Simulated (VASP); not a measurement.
# CaH12Br2O6 (P321) in VASP: electric field gradients with r2SCAN

Aim: the electric field gradients of CaH12Br2O6 with r2SCAN.

All numbers are computed with VASP 6.6.1; they aren't measurements. Logs are shortened: lines on timing, memory, paths and dates and some standing lists are left out, and cuts for length are marked.

## Step 1: The cell of the first run

The structure is trigonal, space group P321 (No. 150). The conventional cell has a = 8.149 Å, b = 8.149 Å, c = 4.075 Å, α = 90.00°, β = 90.00°, γ = 120.00°. Within 3.2 Å of Ca (site symmetry 32) lie 9 O at 2.45 to 2.64 Å and 12 H at 3.11 to 3.14 Å. H (site symmetry 1) has 1 O at 0.99 Å within 1.3 Å. Within 1.3 Å of H (site symmetry 1) lie 1 O at 0.99 Å. Within 3.1 Å of Br (site symmetry 3) lie 6 H at 2.35 to 2.42 Å. O (site symmetry 2) has 2 H at 0.99 Å within 1.3 Å. Within 1.3 Å of O (site symmetry 2) lie 2 H at 0.99 Å.

## Step 2: Electric field gradients, r2SCAN

Contents of POSCAR:

```
CaH12Br2O6
1.0
    8.1492898590      0.0000000000      0.0000000000
   -4.0746449295      7.0574920407      0.0000000000
    0.0000000000      0.0000000000      4.0754330000
Ca H Br O
1 12 2 6
Direct
    0.0000000000      0.0000000000      0.0000000000
    0.0988160000      0.4226590000      0.0905880000
    0.5773410000      0.6761570000      0.0905880000
    0.3238430000      0.9011840000      0.0905880000
    0.6761570000      0.5773410000      0.9094120000
    0.9011840000      0.3238430000      0.9094120000
    0.4226590000      0.0988160000      0.9094120000
    0.1100740000      0.7745760000      0.5176710000
    0.2254240000      0.3354980000      0.5176710000
    0.6645020000      0.8899260000      0.5176710000
    0.7745760000      0.1100740000      0.4823290000
    0.8899260000      0.6645020000      0.4823290000
    0.3354980000      0.2254240000      0.4823290000
    0.3333333333      0.6666666667      0.4104500000
    0.6666666667      0.3333333333      0.5895500000
    0.6993880000      0.6993880000      0.0000000000
    0.0000000000      0.3006120000      0.0000000000
    0.3006120000      0.0000000000      0.0000000000
    0.2063240000      0.2063240000      0.5000000000
    0.0000000000      0.7936760000      0.5000000000
    0.7936760000      0.0000000000      0.5000000000
```

Contents of INCAR.step1:

```
  PREC = Accurate
  ENCUT = 520
  ISMEAR = -1
  SIGMA = 0.02
  LREAL = Auto
  LASPH = True
  NELM = 100
  NBANDS = 52
  GGA = PE
  ALGO = Normal
  EDIFF = 1E-4
  LWAVE = True
  LCHARG = False
```

Contents of INCAR.step2:

```
  PREC = Accurate
  ENCUT = 520
  EDIFF = 1E-8
  ISMEAR = -1
  SIGMA = 0.02
  LREAL = Auto
  LASPH = True
  NELM = 100
  ALGO = Normal
  ISIF = 2
  LWAVE = False
  LCHARG = False
  METAGGA = R2SCAN
  LMIXTAU = True
  LEFG = True
  NBANDS = 52
  ISTART = 1
```

Contents of KPOINTS:

```
regular mesh
0
Gamma
  3 3 5
```

Potentials or basis: VASP PAW PBE potentials, release 64 (Ca_sv, H, Br, O).

Command:

```sh
$ cat potpaw_PBE.64/Ca_sv/POTCAR potpaw_PBE.64/H/POTCAR potpaw_PBE.64/Br/POTCAR potpaw_PBE.64/O/POTCAR > POTCAR
$ cp INCAR.step1 INCAR
$ mpirun -np 1 vasp_std > vasp.out
$ cp INCAR.step2 INCAR
$ mpirun -np 1 vasp_std > vasp.out
```

OUTCAR:

```text
PREC = Accurate
   ENCUT = 520
   EDIFF = 1E-8
   ISMEAR = -1
   LREAL = Auto
   LASPH = True
   NELM = 100
   ISIF = 2
   METAGGA = R2SCAN
   ISTART = 1

 ion  position               nearest neighbor table
   1  0.000  0.000  0.000-  18 2.45  17 2.45  16 2.45
   2  0.099  0.423  0.091-  17 0.99
   3  0.577  0.676  0.091-  16 0.99
   4  0.324  0.901  0.091-  18 0.99
   5  0.676  0.577  0.909-  16 0.99
   6  0.901  0.324  0.909-  17 0.99
   7  0.423  0.099  0.909-  18 0.99
   8  0.110  0.775  0.518-  20 0.99
   9  0.225  0.335  0.518-  19 0.99
  10  0.665  0.890  0.518-  21 0.99
  11  0.775  0.110  0.482-  21 0.99
  12  0.890  0.665  0.482-  20 0.99
  13  0.335  0.225  0.482-  19 0.99
  14  0.333  0.667  0.410-
  15  0.667  0.333  0.590-
  16  0.699  0.699  0.000-   3 0.99   5 0.99   1 2.45
  17  0.000  0.301  0.000-   6 0.99   2 0.99   1 2.45
  18  0.301  0.000  0.000-   4 0.99   7 0.99   1 2.45
  19  0.206  0.206  0.500-  13 0.99   9 0.99
  20  0.000  0.794  0.500-   8 0.99  12 0.99
  21  0.794  0.000  0.500-  11 0.99  10 0.99

  LATTYP: Found a hexagonal cell.
 ALAT       =     8.1492898590
 C/A-ratio  =     0.5000967042

  Lattice vectors:

 A1 = (   8.1492898590,   0.0000000000,   0.0000000000)
 A2 = (  -4.0746449295,   7.0574920407,   0.0000000000)
 A3 = (   0.0000000000,   0.0000000000,   4.0754330000)

Analysis of symmetry for initial positions (statically):
=====================================================================
 Subroutine PRICEL returns:
 Original cell was already a primitive cell.

 Routine SETGRP: Setting up the symmetry group for a
 hexagonal supercell.

 Subroutine GETGRP returns: Found  6 space group operations
 (whereof  6 operations were pure point group operations)
 out of a pool of 24 trial point group operations.

The static configuration has the point symmetry D_3 .

Analysis of symmetry for dynamics (positions and initial velocities):
=====================================================================
 Subroutine PRICEL returns:
 Original cell was already a primitive cell.

 Routine SETGRP: Setting up the symmetry group for a
 hexagonal supercell.

 Subroutine GETGRP returns: Found  6 space group operations
 (whereof  6 operations were pure point group operations)
 out of a pool of 24 trial point group operations.

The dynamic configuration has the point symmetry D_3 .

 Subroutine INISYM returns: Found  6 space group operations
 (whereof  6 operations are pure point group operations),
 and found     1 'primitive' translations

----------------------------------------------------------------------------------------

                                     Primitive cell

  volume of cell :     234.3926

  direct lattice vectors                    reciprocal lattice vectors
     8.149289859  0.000000000  0.000000000     0.122710079  0.070846697  0.000000000
    -4.074644929  7.057492041  0.000000000     0.000000000  0.141693394  0.000000000
     0.000000000  0.000000000  4.075433000     0.000000000  0.000000000  0.245372700

  length of vectors
     8.149289859  8.149289859  4.075433000     0.141693394  0.141693394  0.245372700

  position of ions in fractional coordinates (direct lattice)
     0.000000000  0.000000000  0.000000000
     0.098816000  0.422659000  0.090588000
     0.577341000  0.676157000  0.090588000
     0.323843000  0.901184000  0.090588000
     0.676157000  0.577341000  0.909412000
     0.901184000  0.323843000  0.909412000
[... 13 lines left out ...]
     0.000000000  0.793676000  0.500000000
     0.793676000  0.000000000  0.500000000

  ion indices of the primitive-cell ions
   primitive index   ion index
                 1           1
                 2           2
[... 76 lines left out ...]
   NELM   =    100;   NELMIN=  2; NELMDL=  0     # of ELM steps
   EDIFF  = 0.1E-07   stopping-criterion for ELM
   LREAL  =      T    real-space projection
   EDIFFG = 0.1E-06   stopping-criterion for IOM
   NSW    =      0    number of steps for IOM
   IBRION =     -1    ionic relax: 0-MD 1-quasi-New 2-CG
   NFREE  =      0    steps in history (QN), initial steepest desc. (CG)
   ISIF   =      2    stress and relaxation
   ISYM   =      2    0-nonsym 1-usesym 2-fastsym
   POTIM  = 0.5000    time-step for ionic-motion
   TEBEG  =    0.0;   TEEND  =   0.0 temperature during run
   PSTRESS=    0.0 pullay stress
   NELECT =      72.0000    total number of electrons
   NUPDOWN=      -1.0000    fix difference up-down
   EMIN   =  10.00;   EMAX   =-10.00  energy-range for DOS
   EFERMI =   0.00;   METHOD = LEGACY
   ISMEAR =    -1;   SIGMA  =   0.02  broadening in eV -4-tet -1-fermi 0-gaus
   EFERMI_NEDOS =   21; number of points for ismear=-14 and -15
   IALGO  =     38    algorithm
   IMIX   =      4    mixing-type and parameters
     AMIX     =   0.40;   BMIX     =  1.00
     AMIX_MAG =   1.60;   BMIX_MAG =  1.00
  volume/ion in A,a.u.               =      11.16        75.32
  Fermi-wavevector in a.u.,A,eV,Ry     =   1.104598  2.087388 16.600976  1.220137
  Thomas-Fermi vector in A             =   2.241073
   LORBIT       =      0    0 simple, 1 ext, 2 COOP (PROOUT), +10 PAW based schemes
   METAGGA = R2SCAN    functional components
   LHFCALC =     F    Hartree Fock is set to
   AEXX    =    0.0000 exact exchange contribution
   IVDW    =     0    specifies the selected vdW correction
   LEPSILON=     F    determine dielectric tensor
   LRPA    =     F    only Hartree local field effects (RPA)
 non-spin polarized calculation
  energy-cutoff  :      520.00
  volume of cell :      234.39
 maximum number of plane-waves:      6351
 NGX is ok and might be reduce to    64
   NGX = 31   NGY = 31   NGZ = 15

 number of electron      71.9999987 magnetization

 Free energy of the ion-electron system (eV)
  ---------------------------------------------------
  ext. energy  EPLUGINS =         0.00000000
  ---------------------------------------------------
  free energy    TOTEN  =      -136.97003737 eV

  energy without entropy =     -136.97003737  energy(sigma->0) =     -136.97003737

 E-fermi :  -0.8968     XC(G=0):  -8.4957

 val. band max:       -1.4566303838   @ k =   0.0000   0.0000   0.0000
 cond. band min:       3.1981595883   @ k =   0.0000   0.0000   0.0000
 fundamental gap:      4.6547899721
 Fermi energy:        -0.8967894257

 k-point     1 :       0.0000    0.0000    0.0000
  band No.  band energies     occupation
      1     -41.4817      2.00000
      2     -22.4706      2.00000
      3     -22.4706      2.00000
      4     -22.4219      2.00000
      5     -21.9540      2.00000
      6     -21.9540      2.00000
[... 550 lines left out ...]
     47       7.2705      0.00000
     48       7.8072      0.00000
 [bands above 48 left out]

------------------------ aborting loop because EDIFF is reached ----------------------------------------

  FORCE on cell =-STRESS in cart. coord.  units (eV):
  Direction    XX          YY          ZZ          XY          YZ          ZX
  --------------------------------------------------------------------------------------
  -------------------------------------------------------------------------------------
  Total       -3.6417364     -3.6417364     -2.3291621     -0.0000000      0.0000000      0.0000000
  in kB      -24.8928811    -24.8928811    -15.9208544     -0.0000000      0.0000000      0.0000000
  external PRESSURE =     -21.9022055 kB  Pullay stress =       0.0000000 kB

 VOLUME and BASIS-vectors are now :
 -----------------------------------------------------------------------------
  energy-cutoff  :      520.00
  volume of cell :      234.39
      direct lattice vectors                 reciprocal lattice vectors
     8.149289859  0.000000000  0.000000000     0.122710079  0.070846697  0.000000000
    -4.074644929  7.057492041  0.000000000     0.000000000  0.141693394  0.000000000
     0.000000000  0.000000000  4.075433000     0.000000000  0.000000000  0.245372700

 POSITION                                       TOTAL-FORCE (eV/Angst)
 -----------------------------------------------------------------------------------
      0.00000      0.00000      0.00000         0.000000     -0.000000     -0.000000
     -0.91691      2.98291      0.36919        -0.144298     -0.372772     -0.147285
      1.94982      4.77197      0.36919         0.394979      0.061420     -0.147285
     -1.03291      6.36010      0.36919        -0.250681      0.311351     -0.147285
      3.15774      4.07458      3.70625        -0.144298      0.372772      0.147285
      6.02446      2.28552      3.70625         0.394979     -0.061420      0.147285
[... 13 lines left out ...]
     -3.23395      5.60136      2.03772         0.199250     -0.345111      0.000000
      6.46790      0.00000      2.03772        -0.398500     -0.000000     -0.000000
 -----------------------------------------------------------------------------------
    total drift:                                0.000000      0.000000     -0.000000

  FREE ENERGIE OF THE ION-ELECTRON SYSTEM (eV)
  ---------------------------------------------------
  free  energy   TOTEN  =      -136.9700373685 eV

  energy  without entropy=     -136.9700373685  energy(sigma->0) =     -136.97003737

 Electric field gradients (V/A^2)
---------------------------------------------------------------------
 ion       V_xx      V_yy      V_zz      V_xy      V_xz      V_yz
---------------------------------------------------------------------
   1      -2.866    -2.864     5.731     0.002     0.000    -0.000
   2     -10.460    22.178   -11.718    13.639     8.063    17.395
   3      25.830   -14.112   -11.718     7.314   -19.097    -1.716
   4       2.207     9.511   -11.719   -20.952    11.034   -15.680
   5     -10.460    22.178   -11.718   -13.639    -8.063    17.397
   6      25.830   -14.112   -11.719    -7.313    19.096    -1.716
[... 13 lines left out ...]
  20      92.856    39.846  -132.702    45.908    20.802    12.010
  21      13.341   119.361  -132.702     0.001    -0.000   -24.020
---------------------------------------------------------------------

 Electric field gradients after diagonalization (V/A^2)
 (convention: |V_zz| > |V_xx| > |V_yy|)
----------------------------------------------------------------------
 ion       V_xx      V_yy      V_zz     asymmetry (V_yy - V_xx)/ V_zz
----------------------------------------------------------------------
   1      -2.867    -2.864     5.731       0.001
   2     -20.039   -14.915    34.954       0.147
   3     -20.040   -14.916    34.955       0.147
   4     -20.039   -14.915    34.954       0.147
   5     -20.040   -14.916    34.955       0.147
   6     -20.039   -14.915    34.954       0.147
[... 13 lines left out ...]
  20     121.630    13.341  -134.971       0.802
  21     121.630    13.341  -134.971       0.802
----------------------------------------------------------------------

           NMR quadrupolar parameters

 Cq : quadrupolar parameter    Cq=e*Q*V_zz/h
 eta: asymmetry parameters     (V_yy - V_xx)/ V_zz
 Q  : nuclear electric quadrupole moment in mb (millibarn)
----------------------------------------------------------------------
 ion       Cq(MHz)       eta       Q (mb)
----------------------------------------------------------------------
   1       0.014       0.001       1.000
   2       0.085       0.147       1.000
   3       0.085       0.147       1.000
   4       0.085       0.147       1.000
   5       0.085       0.147       1.000
   6       0.085       0.147       1.000
[... 13 lines left out ...]
  20      -0.326       0.802       1.000
  21      -0.326       0.802       1.000
----------------------------------------------------------------------
```

It took 12 min on 1 thread of Intel Xeon Platinum 8488C (Sapphire Rapids), shared host; peak memory 0.44 GiB.

Results:

| Property | Result |
| --- | --- |
| Free energy | -136.9700 eV |
| Pressure | -2.2 GPa |
| Largest force | 0.426 eV/Å |
| Band gap on the k mesh | 4.65 eV, direct |

Forces in eV/Å, atoms in the order of the input:
```
Ca   0.000  0.000  0.000
H   -0.144 -0.373 -0.147
H    0.395  0.061 -0.147
H   -0.251  0.311 -0.147
H   -0.144  0.373  0.147
H    0.395 -0.061  0.147
H   -0.251 -0.311  0.147
H   -0.392  0.066 -0.014
H    0.138 -0.373 -0.014
H    0.254  0.306 -0.014
H    0.254 -0.306  0.014
H    0.138  0.373  0.014
H   -0.392 -0.066  0.014
Br   0.000  0.000  0.026
Br   0.000  0.000 -0.026
O   -0.203 -0.352  0.000
O   -0.203  0.352  0.000
O    0.407  0.000  0.000
O    0.199  0.345  0.000
O    0.199 -0.345  0.000
O   -0.399  0.000  0.000
```

Electric field gradients, principal values (V/Å²):
| atom | least | middle | greatest (by size) |
| --- | --- | --- | --- |
| 1 Ca | -2.864 | -2.867 | 5.731 |
| 2 H | -14.915 | -20.039 | 34.954 |
| 3 H | -14.916 | -20.040 | 34.955 |
| 4 H | -14.915 | -20.039 | 34.954 |
| 5 H | -14.916 | -20.040 | 34.955 |
| 6 H | -14.915 | -20.039 | 34.954 |
| 7 H | -14.915 | -20.039 | 34.954 |
| 8 H | -15.660 | -19.467 | 35.127 |
| 9 H | -15.659 | -19.467 | 35.126 |
| 10 H | -15.657 | -19.467 | 35.124 |
| 11 H | -15.660 | -19.467 | 35.127 |
| 12 H | -15.657 | -19.467 | 35.124 |
| 13 H | -15.659 | -19.467 | 35.126 |
| 14 Br | 30.343 | 30.343 | -60.686 |
| 15 Br | 30.343 | 30.343 | -60.686 |
| 16 O | 21.659 | 129.027 | -150.687 |
| 17 O | 21.661 | 129.027 | -150.688 |
| 18 O | 21.661 | 129.027 | -150.688 |
| 19 O | 13.340 | 121.629 | -134.969 |
| 20 O | 13.341 | 121.630 | -134.971 |
| 21 O | 13.341 | 121.630 | -134.971 |

Caveat: without QUAD_EFG the Cq values of the log hold for a quadrupole moment of 1 mb, not for the nuclei; the PAW data sets were made with another functional, which shifts forces and pressure a little.
